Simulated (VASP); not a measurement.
# NaSiO3 (Pm-3m) in VASP: single point with PBEsol+D4

Aim: the single point of NaSiO3 with PBEsol+D4.

Everything below comes from runs of VASP 6.6.1. Logs are shortened: lines on timing, memory, paths and dates and some standing lists are left out, and cuts for length are marked.

## 1. The cell of the first run

Symmetry: Pm-3m, No. 221, cubic system. The conventional cell has a = 3.561 Å, b = 3.561 Å, c = 3.561 Å, α = 90.00°, β = 90.00°, γ = 90.00°. Within 3.3 Å of Na (site symmetry m-3m) lie 12 O at 2.52 Å and 8 Si at 3.08 Å. Si (site symmetry m-3m) has 6 O at 1.78 Å within 2.4 Å. Within 2.4 Å of O (site symmetry 4/mmm) lie 2 Si at 1.78 Å.

## 2. Single point, PBEsol+D4

Contents of INCAR:

```
PREC = Accurate
ENCUT = 600
EDIFF = 1E-6
ISMEAR = 1
SIGMA = 0.1
LREAL = F
LASPH = T
NELM = 120
ALGO = Normal
ISIF = 2
LWAVE = F
LCHARG = T
GGA = PS
IVDW = 13
LELF = T
LVHAR = T
NBANDS = 22
GGA_COMPAT = F
```

Contents of KPOINTS:

```
regular mesh
0
Gamma
  7 7 7
```

Contents of POSCAR:

```
NaSiO3
1.0
    3.5612510000      0.0000000000      0.0000000000
    0.0000000000      3.5612510000      0.0000000000
    0.0000000000      0.0000000000      3.5612510000
Na Si O
1 1 3
Direct
    0.0000000000      0.0000000000      0.0000000000
    0.5000000000      0.5000000000      0.5000000000
    0.5000000000      0.5000000000      0.0000000000
    0.5000000000      0.0000000000      0.5000000000
    0.0000000000      0.5000000000      0.5000000000
```

Potentials or basis: VASP PAW PBE potentials, release 64 (Na_pv, Si, O).

The run is started by

```
$ cat potpaw_PBE.64/Na_pv/POTCAR potpaw_PBE.64/Si/POTCAR potpaw_PBE.64/O/POTCAR > POTCAR
$ mpirun -np 1 vasp_std > vasp.out
```

OUTCAR:

```text
PREC = Accurate
   ENCUT = 600
   EDIFF = 1E-6
   ISMEAR = 1
   LREAL = F
   LASPH = T
   NELM = 120
   ISIF = 2
   GGA = PS
   IVDW = 13

 ion  position               nearest neighbor table
   1  0.000  0.000  0.000-
   2  0.500  0.500  0.500-   3 1.78   4 1.78   5 1.78   3 1.78   4 1.78   5 1.78
   3  0.500  0.500  0.000-   2 1.78   2 1.78
   4  0.500  0.000  0.500-   2 1.78   2 1.78
   5  0.000  0.500  0.500-   2 1.78   2 1.78

  LATTYP: Found a simple cubic cell.
 ALAT       =     3.5612510000

  Lattice vectors:

 A1 = (   3.5612510000,   0.0000000000,   0.0000000000)
 A2 = (   0.0000000000,   3.5612510000,   0.0000000000)
 A3 = (   0.0000000000,   0.0000000000,   3.5612510000)

Analysis of symmetry for initial positions (statically):
=====================================================================
 Subroutine PRICEL returns:
 Original cell was already a primitive cell.

 Routine SETGRP: Setting up the symmetry group for a
 simple cubic supercell.

 Subroutine GETGRP returns: Found 48 space group operations
 (whereof 48 operations were pure point group operations)
 out of a pool of 48 trial point group operations.

The static configuration has the point symmetry O_h .

Analysis of symmetry for dynamics (positions and initial velocities):
=====================================================================
 Subroutine PRICEL returns:
 Original cell was already a primitive cell.

 Routine SETGRP: Setting up the symmetry group for a
 simple cubic supercell.

 Subroutine GETGRP returns: Found 48 space group operations
 (whereof 48 operations were pure point group operations)
 out of a pool of 48 trial point group operations.

The dynamic configuration has the point symmetry O_h .

 Subroutine INISYM returns: Found 48 space group operations
 (whereof 48 operations are pure point group operations),
 and found     1 'primitive' translations

----------------------------------------------------------------------------------------

                                     Primitive cell

  volume of cell :      45.1656

  direct lattice vectors                    reciprocal lattice vectors
     3.561251000  0.000000000  0.000000000     0.280800202  0.000000000  0.000000000
     0.000000000  3.561251000  0.000000000     0.000000000  0.280800202  0.000000000
     0.000000000  0.000000000  3.561251000     0.000000000  0.000000000  0.280800202

[... 83 lines left out ...]
   NELM   =    120;   NELMIN=  2; NELMDL= -5     # of ELM steps
   EDIFF  = 0.1E-05   stopping-criterion for ELM
   LREAL  =      F    real-space projection
   EDIFFG = 0.1E-04   stopping-criterion for IOM
   NSW    =      0    number of steps for IOM
   IBRION =     -1    ionic relax: 0-MD 1-quasi-New 2-CG
   NFREE  =      0    steps in history (QN), initial steepest desc. (CG)
   ISIF   =      2    stress and relaxation
   ISYM   =      2    0-nonsym 1-usesym 2-fastsym
   POTIM  = 0.5000    time-step for ionic-motion
   TEBEG  =    0.0;   TEEND  =   0.0 temperature during run
   PSTRESS=    0.0 pullay stress
   NELECT =      29.0000    total number of electrons
   NUPDOWN=      -1.0000    fix difference up-down
   EMIN   =  10.00;   EMAX   =-10.00  energy-range for DOS
   EFERMI =   0.00;   METHOD = LEGACY
   ISMEAR =     1;   SIGMA  =   0.10  broadening in eV -4-tet -1-fermi 0-gaus
   EFERMI_NEDOS =   21; number of points for ismear=-14 and -15
   IALGO  =     38    algorithm
   IMIX   =      4    mixing-type and parameters
     AMIX     =   0.40;   BMIX     =  1.00
     AMIX_MAG =   1.60;   BMIX_MAG =  1.00
  volume/ion in A,a.u.               =       9.03        60.96
  Fermi-wavevector in a.u.,A,eV,Ry     =   1.412337  2.668929 27.139473  1.994695
  Thomas-Fermi vector in A             =   2.534096
   LORBIT       =      0    0 simple, 1 ext, 2 COOP (PROOUT), +10 PAW based schemes
   GGA     = PS    functional components
   LHFCALC =     F    Hartree Fock is set to
   AEXX    =    0.0000 exact exchange contribution
   IVDW    =    13    specifies the selected vdW correction
   LEPSILON=     F    determine dielectric tensor
   LRPA    =     F    only Hartree local field effects (RPA)
 non-spin polarized calculation
 Methfessel and Paxton  Order N= 1 SIGMA  =   0.10
  energy-cutoff  :      600.00
  volume of cell :       45.17
 maximum number of plane-waves:      1516
   NGX = 15   NGY = 15   NGZ = 15

 number of electron      29.0000014 magnetization

 Free energy of the ion-electron system (eV)
  ---------------------------------------------------
  ext. energy  EPLUGINS =         0.00000000
  ---------------------------------------------------
  free energy    TOTEN  =       -32.99711423 eV

  energy without entropy =      -32.99265324  energy(sigma->0) =      -32.99562724

 E-fermi :   4.2305     XC(G=0): -11.5105

 val. band max:        4.2019691566   @ k =   0.2857   0.2857   0.2857
 cond. band min:       4.2477719288   @ k =   0.4286   0.2857   0.0000
 fundamental gap:      0.0458027722
 Fermi energy:         4.2304521396

 k-point     1 :       0.0000    0.0000    0.0000
  band No.  band energies     occupation
      1     -16.5030      2.00000
      2     -16.5030      2.00000
      3     -16.5030      2.00000
      4     -15.8710      2.00000
      5     -12.1611      2.00000
      6     -12.1611      2.00000
[... 489 lines left out ...]
     21      19.3197      0.00000
     22      19.5308      0.00000

------------------------ aborting loop because EDIFF is reached ----------------------------------------

  DFT-D4 for vdW energy calculation

  Edisp (eV):   -0.49370

  FORCE on cell =-STRESS in cart. coord.  units (eV):
  Direction    XX          YY          ZZ          XY          YZ          ZX
  --------------------------------------------------------------------------------------
  -------------------------------------------------------------------------------------
  Total      -1.86195    -1.86195    -1.86195    -0.00000     0.00000    -0.00000
  in kB     -66.04978   -66.04978   -66.04978    -0.00000     0.00000    -0.00000
  external pressure =      -66.05 kB  Pullay stress =        0.00 kB

 VOLUME and BASIS-vectors are now :
 -----------------------------------------------------------------------------
  energy-cutoff  :      600.00
  volume of cell :       45.17
      direct lattice vectors                 reciprocal lattice vectors
     3.561251000  0.000000000  0.000000000     0.280800202  0.000000000  0.000000000
     0.000000000  3.561251000  0.000000000     0.000000000  0.280800202  0.000000000
     0.000000000  0.000000000  3.561251000     0.000000000  0.000000000  0.280800202

 POSITION                                       TOTAL-FORCE (eV/Angst)
 -----------------------------------------------------------------------------------
      0.00000      0.00000      0.00000         0.000000      0.000000      0.000000
      1.78063      1.78063      1.78063         0.000000      0.000000      0.000000
      1.78063      1.78063      0.00000         0.000000      0.000000      0.000000
      1.78063      0.00000      1.78063         0.000000      0.000000      0.000000
      0.00000      1.78063      1.78063         0.000000      0.000000      0.000000
 -----------------------------------------------------------------------------------
    total drift:                                0.000000      0.000000      0.000000

  FREE ENERGIE OF THE ION-ELECTRON SYSTEM (eV)
  ---------------------------------------------------
  free  energy   TOTEN  =       -33.4908149077 eV

  energy  without entropy=      -33.4863539172  energy(sigma->0) =      -33.48932791
```

stdout:

```text
POSCAR found type information on POSCAR NaSiO
 POSCAR found :  3 types and       5 ions
 scaLAPACK will be used
 -----------------------------------------------------------------------------
|                                                                             |
|                                                                             |
|     You enforced a specific xc type in the INCAR file but a different       |
|     I HOPE YOU KNOW WHAT YOU ARE DOING!                                     |
|                                                                             |
 -----------------------------------------------------------------------------

 LDA part: xc-table for (Slater+PW92), standard interpolation
 POSCAR, INCAR and KPOINTS ok, starting setup
 FFT: planning ... GRIDC
 FFT: planning ... GRID_SOFT
 FFT: planning ... GRID
 WAVECAR not read
 entering main loop
```

Run time: 25 s. Hardware: 1 thread of Intel Xeon 8481C, shared host; peak memory 0.16 GiB.

Results:

| Quantity | Value |
| --- | --- |
| Free energy | -33.4908 eV |
| Pressure | -6.6 GPa |
| Band gap on the k mesh | zero (an odd number of electrons rules out a gap without spin polarisation) |
| Dispersion energy per atom | -0.099 eV |

Caveat: the cell stands under tension; the PAW data sets were made with another functional, which shifts forces and pressure a little; an odd number of electrons without spin polarisation forces a metal; a magnetic or distorted state may lie lower.

The gap in the log of VASP goes by the Fermi energy; the results here count the filled bands.